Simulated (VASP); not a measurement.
# Ti3Cd in VASP: notebook

Runs on Ti3Cd. Level: r2SCAN. Tasks: single point.

All numbers are computed with VASP 6.6.1; they aren't measurements. Logs are shortened: lines on timing, memory, paths and dates and some standing lists are left out, and cuts for length are marked.

**1. The cell of the first run**

The structure is cubic, space group Pm-3m (No. 221). The conventional cell has a = 4.151 Å, b = 4.151 Å, c = 4.151 Å, α = 90.00°, β = 90.00°, γ = 90.00°. Within 3.9 Å of Ti (site symmetry 4/mmm) lie 8 Ti at 2.94 Å and 4 Cd at 2.94 Å. Within 3.9 Å of Cd (site symmetry m-3m) lie 12 Ti at 2.94 Å.

**2. Single point, r2SCAN**

POSCAR

```
Ti3Cd
1.0
    4.1510090000      0.0000000000      0.0000000000
    0.0000000000      4.1510090000      0.0000000000
    0.0000000000      0.0000000000      4.1510090000
Ti Cd
3 1
Direct
    0.0000000000      0.5000000000      0.5000000000
    0.5000000000      0.0000000000      0.5000000000
    0.5000000000      0.5000000000      0.0000000000
    0.0000000000      0.0000000000      0.0000000000
```

INCAR.step1

```
SYSTEM = Ti3Cd
PREC = Accurate ; ENCUT = 520
ISMEAR = 1 ; SIGMA = 0.1
LREAL = .FALSE. ; LASPH = .TRUE.
NELM = 80 ; NBANDS = 32
GGA = PE ; ALGO = Normal
EDIFF = 1E-4 ; LWAVE = .TRUE.
LCHARG = .FALSE.
```

INCAR.step2

```
SYSTEM = Ti3Cd
PREC = Accurate ; ENCUT = 520
EDIFF = 1E-6 ; ISMEAR = 1
SIGMA = 0.1 ; LREAL = .FALSE.
LASPH = .TRUE. ; NELM = 80
ALGO = Normal ; ISIF = 2
LWAVE = .FALSE. ; LCHARG = .FALSE.
METAGGA = R2SCAN ; LMIXTAU = .TRUE.
NBANDS = 32 ; ISTART = 1
```

KPOINTS

```
regular mesh
0
G
  8 8 8
  0 0 0
```

Potentials or basis: VASP PAW PBE potentials, release 64 (Ti_sv, Cd).

The run is started by

```console
$ cat potpaw_PBE.64/Ti_sv/POTCAR potpaw_PBE.64/Cd/POTCAR > POTCAR
$ cp INCAR.step1 INCAR
$ mpirun -np 1 vasp_std > vasp.out
$ cp INCAR.step2 INCAR
$ mpirun -np 1 vasp_std > vasp.out
```

OUTCAR:

```text
SYSTEM = Ti3Cd
   PREC = Accurate
   ENCUT = 520
   EDIFF = 1E-6
   ISMEAR = 1
   LREAL = .FALSE.
   LASPH = .TRUE.
   NELM = 80
   ISIF = 2
   METAGGA = R2SCAN
   ISTART = 1

 ion  position               nearest neighbor table
   1  0.000  0.500  0.500-   4 2.94   4 2.94   4 2.94   4 2.94
   2  0.500  0.000  0.500-   4 2.94   4 2.94   4 2.94   4 2.94
   3  0.500  0.500  0.000-   4 2.94   4 2.94   4 2.94   4 2.94
   4  0.000  0.000  0.000-   1 2.94   2 2.94   3 2.94   1 2.94   2 2.94   1 2.94   3 2.94   1 2.94
                             2 2.94   3 2.94   2 2.94   3 2.94

  LATTYP: Found a simple cubic cell.
 ALAT       =     4.1510090000

  Lattice vectors:

 A1 = (   4.1510090000,   0.0000000000,   0.0000000000)
 A2 = (   0.0000000000,   4.1510090000,   0.0000000000)
 A3 = (   0.0000000000,   0.0000000000,   4.1510090000)

Analysis of symmetry for initial positions (statically):
=====================================================================
 Subroutine PRICEL returns:
 Original cell was already a primitive cell.

 Routine SETGRP: Setting up the symmetry group for a
 simple cubic supercell.

 Subroutine GETGRP returns: Found 48 space group operations
 (whereof 48 operations were pure point group operations)
 out of a pool of 48 trial point group operations.

The static configuration has the point symmetry O_h .

Analysis of symmetry for dynamics (positions and initial velocities):
=====================================================================
 Subroutine PRICEL returns:
 Original cell was already a primitive cell.

 Routine SETGRP: Setting up the symmetry group for a
 simple cubic supercell.

 Subroutine GETGRP returns: Found 48 space group operations
 (whereof 48 operations were pure point group operations)
 out of a pool of 48 trial point group operations.

The dynamic configuration has the point symmetry O_h .

 Subroutine INISYM returns: Found 48 space group operations
 (whereof 48 operations are pure point group operations),
 and found     1 'primitive' translations

----------------------------------------------------------------------------------------

                                     Primitive cell

  volume of cell :      71.5255

  direct lattice vectors                    reciprocal lattice vectors
     4.151009000  0.000000000  0.000000000     0.240905284  0.000000000  0.000000000
     0.000000000  4.151009000  0.000000000     0.000000000  0.240905284  0.000000000
     0.000000000  0.000000000  4.151009000     0.000000000  0.000000000  0.240905284

  length of vectors
     4.151009000  4.151009000  4.151009000     0.240905284  0.240905284  0.240905284

  position of ions in fractional coordinates (direct lattice)
     0.000000000  0.500000000  0.500000000
     0.500000000  0.000000000  0.500000000
     0.500000000  0.500000000  0.000000000
     0.000000000  0.000000000  0.000000000

  ion indices of the primitive-cell ions
   primitive index   ion index
                 1           1
                 2           2
                 3           3
                 4           4

----------------------------------------------------------------------------------------

 KPOINTS: regular mesh

Automatic generation of k-mesh.
 Grid dimensions read from file:
 generate k-points for:    8    8    8

 Generating k-lattice:

  Cartesian coordinates                     Fractional coordinates (reciprocal lattice)
     0.030113160  0.000000000  0.000000000     0.125000000  0.000000000  0.000000000
     0.000000000  0.030113160  0.000000000     0.000000000  0.125000000  0.000000000
     0.000000000  0.000000000  0.030113160     0.000000000  0.000000000  0.125000000

  Length of vectors
     0.030113160  0.030113160  0.030113160

  Shift w.r.t. Gamma in fractional coordinates (k-lattice)
     0.000000000  0.000000000  0.000000000

 Subroutine IBZKPT returns following result:
 ===========================================

 Found     35 irreducible k-points:

 Following reciprocal coordinates:
            Coordinates               Weight
  0.000000  0.000000  0.000000      1.000000
  0.125000  0.000000  0.000000      6.000000
  0.250000  0.000000  0.000000      6.000000
  0.375000  0.000000  0.000000      6.000000
  0.500000  0.000000  0.000000      3.000000
  0.125000  0.125000  0.000000     12.000000
[... 16 lines left out ...]
  0.375000  0.375000  0.125000     24.000000
  0.500000  0.375000  0.125000     24.000000
 [... further k-points ...]
   k-points           NKPTS =     35   k-points in BZ     NKDIM =     35   number of bands    NBANDS=     32
   number of dos      NEDOS =    301   number of ions     NIONS =      4
   total plane-waves  NPLWV =  32768
   dimension x,y,z NGX =    32 NGY =   32 NGZ =   32
   dimension x,y,z NGXF=    64 NGYF=   64 NGZF=   64
   ions per type =               3   1
   NGX,Y,Z   is equivalent  to a cutoff of  12.82, 12.82, 12.82 a.u.
   NGXF,Y,Z  is equivalent  to a cutoff of  25.63, 25.63, 25.63 a.u.
 SYSTEM =  Ti3Cd
   PREC   = accura    normal or accurate (medium, high low for compatibility)
   ISTART =      1    job   : 0-new  1-cont  2-samecut
   ICHARG =      0    charge: 1-file 2-atom 10-const
   ISPIN  =      1    spin polarized calculation?
   LNONCOLLINEAR =      F non collinear calculations
   LSORBIT =      F    spin-orbit coupling
   LASPH  =      T    aspherical Exc in radial PAW
   ENCUT  =  520.0 eV  38.22 Ry    6.18 a.u.   7.72  7.72  7.72*2*pi/ulx,y,z
   NELM   =     80;   NELMIN=  2; NELMDL=  0     # of ELM steps
   EDIFF  = 0.1E-05   stopping-criterion for ELM
   LREAL  =      F    real-space projection
   EDIFFG = 0.1E-04   stopping-criterion for IOM
   NSW    =      0    number of steps for IOM
   IBRION =     -1    ionic relax: 0-MD 1-quasi-New 2-CG
   NFREE  =      0    steps in history (QN), initial steepest desc. (CG)
   ISIF   =      2    stress and relaxation
   ISYM   =      2    0-nonsym 1-usesym 2-fastsym
   POTIM  = 0.5000    time-step for ionic-motion
   TEBEG  =    0.0;   TEEND  =   0.0 temperature during run
   PSTRESS=    0.0 pullay stress
   NELECT =      48.0000    total number of electrons
   NUPDOWN=      -1.0000    fix difference up-down
   EMIN   =  10.00;   EMAX   =-10.00  energy-range for DOS
   EFERMI =   0.00;   METHOD = LEGACY
   ISMEAR =     1;   SIGMA  =   0.10  broadening in eV -4-tet -1-fermi 0-gaus
   EFERMI_NEDOS =   21; number of points for ismear=-14 and -15
   IALGO  =     38    algorithm
   IMIX   =      4    mixing-type and parameters
     AMIX     =   0.40;   BMIX     =  1.00
     AMIX_MAG =   1.60;   BMIX_MAG =  1.00
  volume/ion in A,a.u.               =      17.88       120.67
  Fermi-wavevector in a.u.,A,eV,Ry     =   1.433293  2.708531 27.950830  2.054328
  Thomas-Fermi vector in A             =   2.552827
   LORBIT       =      0    0 simple, 1 ext, 2 COOP (PROOUT), +10 PAW based schemes
   METAGGA = R2SCAN    functional components
   LHFCALC =     F    Hartree Fock is set to
   AEXX    =    0.0000 exact exchange contribution
   IVDW    =     0    specifies the selected vdW correction
   LEPSILON=     F    determine dielectric tensor
   LRPA    =     F    only Hartree local field effects (RPA)
 non-spin polarized calculation
 Methfessel and Paxton  Order N= 1 SIGMA  =   0.10
  energy-cutoff  :      520.00
  volume of cell :       71.53
 maximum number of plane-waves:      1956
 NGX is ok and might be reduce to    32
   NGX = 15   NGY = 15   NGZ = 15

 number of electron      47.9999998 magnetization

 Free energy of the ion-electron system (eV)
  ---------------------------------------------------
  ext. energy  EPLUGINS =         0.00000000
  ---------------------------------------------------
  free energy    TOTEN  =       -58.81223587 eV

  energy without entropy =      -58.81439928  energy(sigma->0) =      -58.81295701

 E-fermi :   6.7983     XC(G=0): -12.4818

 val. band max:        6.7970068412   @ k =   0.5000   0.5000   0.0000
 cond. band min:       6.8013986773   @ k =   0.2500   0.2500   0.2500
 fundamental gap:      0.0043918362
 Fermi energy:         6.7983203011

 k-point     1 :       0.0000    0.0000    0.0000
  band No.  band energies     occupation
      1     -52.3033      2.00000
      2     -52.1899      2.00000
      3     -52.1899      2.00000
      4     -27.6669      2.00000
      5     -27.6669      2.00000
      6     -27.6669      2.00000
[... 24 lines left out ...]
     31      10.0054      0.00000
     32      10.0054      0.00000

 k-point     2 :       0.1250    0.0000    0.0000
  band No.  band energies     occupation
      1     -52.2994      2.00000
      2     -52.1937      2.00000
      3     -52.1898      2.00000
      4     -27.6580      2.00000
      5     -27.6580      2.00000
      6     -27.6546      2.00000
[... 24 lines left out ...]
     31       9.8703      0.00000
     32       9.9962      0.00000

 k-point     3 :       0.2500    0.0000    0.0000
  band No.  band energies     occupation
      1     -52.2888      2.00000
      2     -52.2043      2.00000
      3     -52.1897      2.00000
      4     -27.6338      2.00000
      5     -27.6338      2.00000
      6     -27.6204      2.00000
[... 24 lines left out ...]
     31       9.4705      0.00000
     32       9.8324      0.00000

 k-point     4 :       0.3750    0.0000    0.0000
  band No.  band energies     occupation
      1     -52.2743      2.00000
      2     -52.2186      2.00000
      3     -52.1896      2.00000
      4     -27.6031      2.00000
      5     -27.6031      2.00000
      6     -27.5755      2.00000
[... 654 lines left out ...]
     31       9.1443      0.00000
     32       9.4988      0.00000

 k-point    23 :       0.3750    0.3750    0.1250
  band No.  band energies     occupation
      1     -52.2491      2.00000
      2     -52.2216      2.00000
      3     -52.2108      2.00000
      4     -27.6730      2.00000
      5     -27.6088      2.00000
      6     -27.5712      2.00000
[... 24 lines left out ...]
     31       9.1878      0.00000
     32       9.4395      0.00000

 k-point    24 :       0.5000    0.3750    0.1250
  band No.  band energies     occupation
      1     -52.2405      2.00000
      2     -52.2271      2.00000
      3     -52.2137      2.00000
      4     -27.6794      2.00000
      5     -27.6027      2.00000
      6     -27.5751      2.00000
[... 24 lines left out ...]
     31       9.2233      0.00000
     32       9.3593      0.00000

 [... further k-points ...]

------------------------ aborting loop because EDIFF is reached ----------------------------------------

  FORCE on cell =-STRESS in cart. coord.  units (eV):
  Direction    XX          YY          ZZ          XY          YZ          ZX
  --------------------------------------------------------------------------------------
  -------------------------------------------------------------------------------------
  Total       -0.3355210     -0.3355210     -0.3355210     -0.0000000      0.0000000      0.0000000
  in kB       -7.5156966     -7.5156966     -7.5156966     -0.0000000      0.0000000      0.0000000
  external PRESSURE =      -7.5156966 kB  Pullay stress =       0.0000000 kB

 VOLUME and BASIS-vectors are now :
 -----------------------------------------------------------------------------
  energy-cutoff  :      520.00
  volume of cell :       71.53
      direct lattice vectors                 reciprocal lattice vectors
     4.151009000  0.000000000  0.000000000     0.240905284  0.000000000  0.000000000
     0.000000000  4.151009000  0.000000000     0.000000000  0.240905284  0.000000000
     0.000000000  0.000000000  4.151009000     0.000000000  0.000000000  0.240905284

 POSITION                                       TOTAL-FORCE (eV/Angst)
 -----------------------------------------------------------------------------------
      0.00000      2.07550      2.07550         0.000000      0.000000      0.000000
      2.07550      0.00000      2.07550         0.000000      0.000000      0.000000
      2.07550      2.07550      0.00000         0.000000      0.000000      0.000000
      0.00000      0.00000      0.00000         0.000000      0.000000      0.000000
 -----------------------------------------------------------------------------------
    total drift:                                0.000000     -0.000000     -0.000000

  FREE ENERGIE OF THE ION-ELECTRON SYSTEM (eV)
  ---------------------------------------------------
  free  energy   TOTEN  =       -58.8122358703 eV

  energy  without entropy=      -58.8143992779  energy(sigma->0) =      -58.81295701
```

Wall time 3.8 min (1 thread of AMD EPYC 7R13 (Zen 3), shared host); peak memory 0.2 GiB.

What came out:

```
Free energy            : -58.8122 eV
Pressure               : -0.8 GPa
Band gap on the k mesh : zero (bands 24 and 25 overlap by 0.53 eV)
```

Levels at points of the mesh, in eV from the Fermi level:
```tsv
k point	band 20	band 21	band 22	band 23	band 24	band 25	band 26	band 27	band 28	band 29
(0.00, 0.00, 0.00)	-0.72	-0.72	-0.72	-0.70	-0.70	1.71	1.71	1.71	2.11	2.11
(0.50, 0.00, 0.00)	-1.63	-0.87	-0.87	-0.54	0.43	0.67	0.67	1.19	1.67	1.87
(0.50, 0.50, 0.00)	-2.96	-1.47	-0.96	-0.34	0.00	0.00	0.92	0.92	1.78	1.88
(0.50, 0.50, 0.50)	-1.46	-1.46	-0.69	-0.69	-0.69	0.51	0.84	0.84	0.84	2.24
```

Caveat: the PAW data sets were made with another functional, which shifts forces and pressure a little.

**3. Single point, r2SCAN**

This run uses another cell than the first one, of 17.53 Å³/atom.

Edit POSCAR of step 2 so:

```diff
@@ -2,4 +2,4 @@
 1.0
-    4.1510090000      0.0000000000      0.0000000000
-    0.0000000000      4.1510090000      0.0000000000
+    4.1094989100      0.0000000000      0.0000000000
+    0.0000000000      4.1094989100      0.0000000000
     0.0000000000      0.0000000000      4.1510090000
```

INCAR.step1

```
ALGO     = Normal         # electronic algorithm
EDIFF    = 1E-4           # SCF threshold, eV
ENCUT    = 520            # plane-wave cutoff, eV
GGA      = PE             # functional
ISMEAR   = 1              # smearing method
LASPH    = T              # aspherical terms in the spheres
LCHARG   = F              # write CHGCAR
LREAL    = F              # projectors in reciprocal space
LWAVE    = T              # write WAVECAR
NBANDS   = 32             # bands
NELM     = 60             # most SCF steps
PREC     = Accurate       # precision mode
SIGMA    = 0.1            # smearing width, eV
```

INCAR.step2

```
ALGO     = Normal         # electronic algorithm
EDIFF    = 1E-6           # SCF threshold, eV
ENCUT    = 520            # plane-wave cutoff, eV
ISIF     = 2              # what is computed and relaxed
ISMEAR   = 1              # smearing method
ISTART   = 1            
LASPH    = T              # aspherical terms in the spheres
LCHARG   = F              # write CHGCAR
LMIXTAU  = T            
LREAL    = F              # projectors in reciprocal space
LWAVE    = F              # write WAVECAR
METAGGA  = R2SCAN         # meta-GGA
NBANDS   = 32             # bands
NELM     = 60             # most SCF steps
PREC     = Accurate       # precision mode
SIGMA    = 0.1            # smearing width, eV
```

KPOINTS

```
k-points
0
Gamma
  8 8 8
```

Potentials or basis: VASP PAW PBE potentials, release 64 (Ti_sv, Cd).

The run is started by

```console
$ cat potpaw_PBE.64/Ti_sv/POTCAR potpaw_PBE.64/Cd/POTCAR > POTCAR
$ cp INCAR.step1 INCAR
$ mpirun -np 1 vasp_std > vasp.out
$ cp INCAR.step2 INCAR
$ mpirun -np 1 vasp_std > vasp.out
```

It took 8.8 min on 1 thread of AMD EPYC 7R13 (Zen 3), shared host; peak memory 0.26 GiB.

Results (log left out):

```yaml
Free_energy: -58.8073 eV
Pressure: 1.5 GPa
Band_gap_on_the_k_mesh: zero (bands 24 and 25 overlap by 0.56 eV)
```

Stress tensor (GPa, compression positive):
```
1.79 0.00 0.00
0.00 1.79 0.00
0.00 0.00 0.89
```

Levels at points of the mesh, in eV from the Fermi level:
| k point | band 20 | band 21 | band 22 | band 23 | band 24 | band 25 | band 26 | band 27 | band 28 | band 29 |
| --- | --- | --- | --- | --- | --- | --- | --- | --- | --- | --- |
| (0.00, 0.00, 0.00) | -0.74 | -0.74 | -0.74 | -0.74 | -0.69 | 1.64 | 1.83 | 1.83 | 2.16 | 2.18 |
| (0.50, 0.00, 0.00) | -1.68 | -0.94 | -0.87 | -0.56 | 0.44 | 0.67 | 0.71 | 1.24 | 1.71 | 1.93 |
| (0.50, 0.50, 0.00) | -2.96 | -1.43 | -1.03 | -0.38 | -0.02 | -0.02 | 0.93 | 0.93 | 1.83 | 1.94 |
| (0.00, 0.00, 0.50) | -1.70 | -0.88 | -0.88 | -0.57 | 0.44 | 0.71 | 0.71 | 1.15 | 1.72 | 1.86 |
| (0.50, 0.00, 0.50) | -2.99 | -1.46 | -0.97 | -0.32 | -0.02 | -0.01 | 0.95 | 0.96 | 1.81 | 1.90 |
| (0.50, 0.50, 0.50) | -1.46 | -1.46 | -0.69 | -0.69 | -0.67 | 0.56 | 0.84 | 0.84 | 0.90 | 2.29 |

Caveat: the PAW data sets were made with another functional, which shifts forces and pressure a little.

**4. Single point, r2SCAN**

This run uses another cell than the first one, of 17.64 Å³/atom.

Edit POSCAR of step 3 so:

```diff
@@ -2,4 +2,4 @@
 1.0
-    4.1094989100      0.0000000000      0.0000000000
-    0.0000000000      4.1094989100      0.0000000000
+    4.1233356067      0.0000000000      0.0000000000
+    0.0000000000      4.1233356067      0.0000000000
     0.0000000000      0.0000000000      4.1510090000
```

INCAR.step1

```
ALGO = Normal
EDIFF = 1E-4
ENCUT = 520
GGA = PE
ISMEAR = 1
LASPH = T
LCHARG = F
LREAL = F
LWAVE = T
NBANDS = 32
NELM = 60
PREC = Accurate
SIGMA = 0.1
```

INCAR.step2

```
ALGO = Normal
EDIFF = 1E-6
ENCUT = 520
ISIF = 2
ISMEAR = 1
ISTART = 1
LASPH = T
LCHARG = T
LELF = T
LMIXTAU = T
LREAL = F
LVHAR = T
LWAVE = F
METAGGA = R2SCAN
NBANDS = 32
NELM = 60
PREC = Accurate
SIGMA = 0.1
```

KPOINTS is that of step 3.

The run is started by

```console
$ cat potpaw_PBE.64/Ti_sv/POTCAR potpaw_PBE.64/Cd/POTCAR > POTCAR
$ cp INCAR.step1 INCAR
$ mpirun -np 1 vasp_std > vasp.out
$ cp INCAR.step2 INCAR
$ mpirun -np 1 vasp_std > vasp.out
```

It took 7.9 min on 1 thread of AMD EPYC 7R13 (Zen 3), shared host; peak memory 0.25 GiB.

It converged, with:

```
Free energy            : -58.8115 eV
Pressure               : 0.7 GPa
Band gap on the k mesh : zero (bands 24 and 25 overlap by 0.55 eV)
```

Stress tensor (GPa, compression positive):
```
0.90 0.00 0.00
0.00 0.90 0.00
0.00 0.00 0.31
```

Levels at points of the mesh, in eV from the Fermi level:
| k point | band 21 | band 22 | band 23 | band 24 | band 25 | band 26 | band 27 | band 28 |
| --- | --- | --- | --- | --- | --- | --- | --- | --- |
| (0.00, 0.00, 0.00) | -0.73 | -0.73 | -0.72 | -0.69 | 1.67 | 1.79 | 1.79 | 2.14 |
| (0.50, 0.00, 0.00) | -0.92 | -0.87 | -0.55 | 0.44 | 0.67 | 0.70 | 1.22 | 1.70 |
| (0.50, 0.50, 0.00) | -1.45 | -1.00 | -0.37 | -0.01 | -0.01 | 0.93 | 0.93 | 1.81 |
| (0.00, 0.00, 0.50) | -0.88 | -0.88 | -0.56 | 0.44 | 0.70 | 0.70 | 1.17 | 1.71 |
| (0.50, 0.00, 0.50) | -1.46 | -0.96 | -0.33 | -0.01 | -0.01 | 0.94 | 0.95 | 1.80 |
| (0.50, 0.50, 0.50) | -1.46 | -0.69 | -0.69 | -0.68 | 0.54 | 0.84 | 0.84 | 0.88 |

Caveat: the PAW data sets were made with another functional, which shifts forces and pressure a little.

(Continued in part 2 of 2.)

The gap in the log of VASP goes by the Fermi energy; the results here count the filled bands.